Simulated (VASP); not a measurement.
# MnGa4 (Im-3m) in VASP: a series of runs, part 2 of 2

VASP 6.6.1. The steps go on from the part before.

### Step 3. Single point, PBEsol, collinear spin, ferromagnetic start

This run uses another cell than the first one, of 16.72 Å³/atom.

Contents of INCAR:

```
SYSTEM = MnGa4
PREC = Accurate
ENCUT = 520
EDIFF = 1E-6
ISMEAR = 0
SIGMA = 0.1
LREAL = .FALSE.
LASPH = .TRUE.
NELM = 150
ALGO = Fast
ISIF = 2
LWAVE = .FALSE.
LCHARG = .FALSE.
ISPIN = 2
MAGMOM = 0.59 0 0 0 0
LORBIT = 11
LMAXMIX = 4
GGA = PS
NBANDS = 44
```

Contents of KPOINTS:

```
regular mesh
0
G
  10 10 10
  0 0 0
```

Contents of POSCAR:

```
MnGa4
1.0
   -2.7547829304      2.7547829304      2.7547829304
    2.7547829304     -2.7547829304      2.7547829304
    2.7547829304      2.7547829304     -2.7547829304
Mn Ga
1 4
Direct
    0.0000000000      0.0000000000      0.0000000000
    0.0000000000      0.0000000000      0.5000000000
    0.0000000000      0.5000000000      0.0000000000
    0.5000000000      0.0000000000      0.0000000000
    0.5000000000      0.5000000000      0.5000000000
```

Potentials or basis: VASP PAW PBE potentials, release 64 (Mn_pv, Ga_d).

Run with:

```bash
$ cat potpaw_PBE.64/Mn_pv/POTCAR potpaw_PBE.64/Ga_d/POTCAR > POTCAR
$ mpirun -np 1 vasp_std > vasp.out
```

OUTCAR:

```text
SYSTEM = MnGa4
   PREC = Accurate
   ENCUT = 520
   EDIFF = 1E-6
   ISMEAR = 0
   LREAL = .FALSE.
   LASPH = .TRUE.
   NELM = 150
   ISIF = 2
   ISPIN = 2
   LORBIT = 11
   GGA = PS

 ion  position               nearest neighbor table
   1  0.000  0.000  0.000-   2 2.39   3 2.39   4 2.39   5 2.39   2 2.39   3 2.39   4 2.39   5 2.39

   2  0.000  0.000  0.500-   1 2.39   1 2.39   4 2.75   5 2.75   3 2.75   3 2.75   4 2.75   5 2.75

   3  0.000  0.500  0.000-   1 2.39   1 2.39   4 2.75   5 2.75   2 2.75   2 2.75   5 2.75   4 2.75

   4  0.500  0.000  0.000-   1 2.39   1 2.39   3 2.75   5 2.75   5 2.75   2 2.75   2 2.75   3 2.75

   5  0.500  0.500  0.500-   1 2.39   1 2.39   3 2.75   4 2.75   4 2.75   3 2.75   2 2.75   2 2.75

  LATTYP: Found a body centered cubic cell.
 ALAT       =     5.5095658608

  Lattice vectors:

 A1 = (  -2.7547829304,   2.7547829304,   2.7547829304)
 A2 = (   2.7547829304,  -2.7547829304,   2.7547829304)
 A3 = (   2.7547829304,   2.7547829304,  -2.7547829304)

Analysis of symmetry for initial positions (statically):
=====================================================================
 Subroutine PRICEL returns:
 Original cell was already a primitive cell.

 Routine SETGRP: Setting up the symmetry group for a
 body centered cubic supercell.

 Subroutine GETGRP returns: Found 48 space group operations
 (whereof 48 operations were pure point group operations)
 out of a pool of 48 trial point group operations.

The static configuration has the point symmetry O_h .

Analysis of symmetry for dynamics (positions and initial velocities):
=====================================================================
 Subroutine PRICEL returns:
 Original cell was already a primitive cell.

 Routine SETGRP: Setting up the symmetry group for a
 body centered cubic supercell.

 Subroutine GETGRP returns: Found 48 space group operations
 (whereof 48 operations were pure point group operations)
[... 174 lines left out ...]
 cond. band min:       6.3270953112   @ k =   0.2000   0.1000   0.1000
 fundamental gap:      0.0050673761
 Fermi energy:         6.3268218822

 spin component 1

 k-point     1 :       0.0000    0.0000    0.0000
  band No.  band energies     occupation
      1     -41.8241      1.00000
      2     -41.8241      1.00000
      3     -41.8241      1.00000
      4      -8.9841      1.00000
      5      -8.9841      1.00000
      6      -8.8926      1.00000
[... 1117 lines left out ...]
     43      14.3282      0.00000
     44      15.1316      0.00000

 [... further k-points ...]

 spin component 2

 k-point     1 :       0.0000    0.0000    0.0000
  band No.  band energies     occupation
      1     -41.2094      1.00000
      2     -41.2094      1.00000
      3     -41.2094      1.00000
      4      -8.9875      1.00000
      5      -8.9875      1.00000
      6      -8.8954      1.00000
[... 1117 lines left out ...]
     43      14.3853      0.00000
     44      15.1302      0.00000

 [... further k-points ...]

------------------------ aborting loop because EDIFF is reached ----------------------------------------

  FORCE on cell =-STRESS in cart. coord.  units (eV):
  Direction    XX          YY          ZZ          XY          YZ          ZX
  --------------------------------------------------------------------------------------
  -------------------------------------------------------------------------------------
  Total        0.0580949      0.0580949      0.0580949      0.0000000      0.0000000     -0.0000000
  in kB        1.1130802      1.1130802      1.1130802      0.0000000      0.0000000     -0.0000000
  external PRESSURE =       1.1130802 kB  Pullay stress =       0.0000000 kB

 VOLUME and BASIS-vectors are now :
 -----------------------------------------------------------------------------
  energy-cutoff  :      520.00
  volume of cell :       83.62
      direct lattice vectors                 reciprocal lattice vectors
    -2.754782930  2.754782930  2.754782930     0.000000000  0.181502504  0.181502504
     2.754782930 -2.754782930  2.754782930     0.181502504  0.000000000  0.181502504
     2.754782930  2.754782930 -2.754782930     0.181502504  0.181502504  0.000000000

 POSITION                                       TOTAL-FORCE (eV/Angst)
 -----------------------------------------------------------------------------------
      0.00000      0.00000      0.00000         0.000000     -0.000000      0.000000
      1.37739      1.37739     -1.37739        -0.000000      0.000000     -0.000000
      1.37739     -1.37739      1.37739        -0.000000      0.000000      0.000000
     -1.37739      1.37739      1.37739         0.000000     -0.000000     -0.000000
      1.37739      1.37739      1.37739        -0.000000     -0.000000      0.000000
 -----------------------------------------------------------------------------------
    total drift:                               -0.000000     -0.000000      0.000000

  FREE ENERGIE OF THE ION-ELECTRON SYSTEM (eV)
  ---------------------------------------------------
  free  energy   TOTEN  =       -24.0748401004 eV

  energy  without entropy=      -24.0652453028  energy(sigma->0) =      -24.07004270

 total charge

# of ion       s       p       d       tot
------------------------------------------
    1        0.343   6.375   5.344  12.062
    2        0.952   0.775   9.976  11.704
    3        0.952   0.775   9.976  11.704
    4        0.952   0.775   9.976  11.704
    5        0.952   0.775   9.976  11.704
--------------------------------------------------
tot          4.150   9.476  45.250  58.877

 magnetization (x)

# of ion       s       p       d       tot
------------------------------------------
    1        0.001   0.001   0.580   0.582
    2       -0.007  -0.008  -0.001  -0.016
    3       -0.007  -0.008  -0.001  -0.016
    4       -0.007  -0.008  -0.001  -0.016
    5       -0.007  -0.008  -0.001  -0.016
--------------------------------------------------
tot         -0.025  -0.031   0.576   0.520
```

OSZICAR:

```text
N       E                     dE             d eps       ncg     rms          rms(c)
DAV:   1     0.581739144549E+03    0.58174E+03   -0.30581E+04  9232   0.276E+03
DAV:   2     0.600814087248E+02   -0.52166E+03   -0.49502E+03  8312   0.620E+02
DAV:   3    -0.223012321629E+02   -0.82383E+02   -0.79593E+02  9260   0.189E+02
DAV:   4    -0.257687250741E+02   -0.34675E+01   -0.34433E+01  9756   0.426E+01
DAV:   5    -0.258531766424E+02   -0.84452E-01   -0.84394E-01 10864   0.640E+00    0.140E+01
RMM:   6    -0.298920895749E+02   -0.40389E+01   -0.18378E+01  9925   0.206E+01    0.222E+01
RMM:   7    -0.242954347364E+02    0.55967E+01   -0.37142E+00 11131   0.911E+00    0.445E+00
RMM:   8    -0.240736349614E+02    0.22180E+00   -0.51371E-01 10438   0.404E+00    0.141E+00
RMM:   9    -0.240735029022E+02    0.13206E-03   -0.10928E-01 12781   0.159E+00    0.103E+00
RMM:  10    -0.240749312140E+02   -0.14283E-02   -0.12829E-02 11821   0.644E-01    0.404E-01
RMM:  11    -0.240748789131E+02    0.52301E-04   -0.28349E-03 11620   0.280E-01    0.184E-01
RMM:  12    -0.240747941132E+02    0.84800E-04   -0.99283E-04 12532   0.171E-01    0.750E-02
RMM:  13    -0.240748339932E+02   -0.39880E-04   -0.17016E-04 12283   0.762E-02    0.241E-02
RMM:  14    -0.240748382553E+02   -0.42621E-05   -0.35718E-05 11149   0.337E-02    0.109E-02
RMM:  15    -0.240748395695E+02   -0.13142E-05   -0.69879E-06  8922   0.178E-02    0.469E-03
RMM:  16    -0.240748401004E+02   -0.53084E-06   -0.19824E-06  6704   0.104E-02
   1 F= -.24074840E+02 E0= -.24070043E+02  d E =-.959480E-02  mag=     0.5304
```

It took 5 min on 1 thread of Intel Xeon (Emerald Rapids), shared host; peak memory 0.4 GiB.

Results:

* Free energy: -24.0748 eV
* Pressure: 0.1 GPa
* Net moment: 0.53 μB per cell
* Site moments: Mn +0.58; Ga -0.02 μB
* Valence electrons inside the program's atomic spheres: Mn 12.06; Ga 11.70

Levels at points of the mesh, in eV from the Fermi level:
Spin up:
| k point | band 30 | band 31 | band 32 | band 33 | band 34 | band 35 | band 36 | band 37 |
| --- | --- | --- | --- | --- | --- | --- | --- | --- |
| (0.00, 0.00, 0.00) | -1.92 | -1.47 | -1.47 | -1.18 | -1.18 | -1.18 | 1.44 | 1.44 |
| (0.50, 0.00, 0.00) | -2.16 | -1.95 | -1.87 | 0.32 | 0.42 | 1.08 | 2.54 | 2.70 |
| (0.50, 0.50, 0.50) | -2.52 | -2.52 | -2.52 | -0.23 | -0.23 | 2.56 | 3.65 | 3.65 |
Spin down:
```
           k point  band 30  band 31  band 32  band 33  band 34  band 35
(0.00, 0.00, 0.00)    -1.92    -1.17    -1.17    -1.17    -0.85    -0.85
(0.50, 0.00, 0.00)    -1.87    -1.56    -1.36     0.75     0.77     1.10
(0.50, 0.50, 0.50)    -2.28    -2.28    -2.28     0.45     0.45     2.54
```

Caveat: the PAW data sets were made with another functional, which shifts forces and pressure a little.

### Step 4. Single point, PBEsol, collinear spin, ferromagnetic start

This run uses another cell than the first one, of 16.72 Å³/atom.

Contents of INCAR:

```
PREC = Accurate ; ENCUT = 520
EDIFF = 1E-6 ; ISMEAR = 0
SIGMA = 0.1 ; LREAL = F
LASPH = T ; NELM = 150
ALGO = Normal ; ISIF = 2
LWAVE = F ; LCHARG = F
ISPIN = 2 ; MAGMOM = 0.62 0 0 0 0
LORBIT = 11 ; LMAXMIX = 4
GGA = PS ; NBANDS = 44
```

Contents of KPOINTS:

```
Automatic mesh
0
Gamma
  10 10 10
```

POSCAR is that of step 3.

Run with:

```bash
$ cat potpaw_PBE.64/Mn_pv/POTCAR potpaw_PBE.64/Ga_d/POTCAR > POTCAR
$ mpirun -np 1 vasp_std > vasp.out
```

It used 310 s of CPU time on 1 thread of Intel(R) Xeon(R) Processor (Emerald Rapids) (shared host).

The run converged. Its results:

* Free energy: -24.0748 eV
* Pressure: 0.1 GPa
* Net moment: 0.53 μB per cell
* Site moments: Mn +0.58; Ga -0.02 μB
* Valence electrons inside the program's atomic spheres: Mn 12.06; Ga 11.70

Levels at points of the mesh, in eV from the Fermi level:
Spin up:
```tsv
k point	band 29	band 30	band 31	band 32	band 33	band 34	band 35	band 36	band 37	band 38
(0.00, 0.00, 0.00)	-1.92	-1.92	-1.47	-1.47	-1.18	-1.18	-1.18	1.44	1.44	1.44
(0.50, 0.00, 0.00)	-2.45	-2.16	-1.95	-1.87	0.32	0.42	1.08	2.55	2.70	4.07
(0.50, 0.50, 0.50)	-5.07	-2.52	-2.52	-2.52	-0.23	-0.23	2.56	3.65	3.65	3.65
```
Spin down:
```csv
k point,band 29,band 30,band 31,band 32,band 33,band 34,band 35,band 36
"(0.00, 0.00, 0.00)",-1.92,-1.92,-1.17,-1.17,-1.17,-0.85,-0.85,1.72
"(0.50, 0.00, 0.00)",-2.45,-1.87,-1.56,-1.36,0.75,0.77,1.10,2.55
"(0.50, 0.50, 0.50)",-4.99,-2.28,-2.28,-2.28,0.45,0.45,2.54,3.76
```

Caveat: the PAW data sets were made with another functional, which shifts forces and pressure a little.
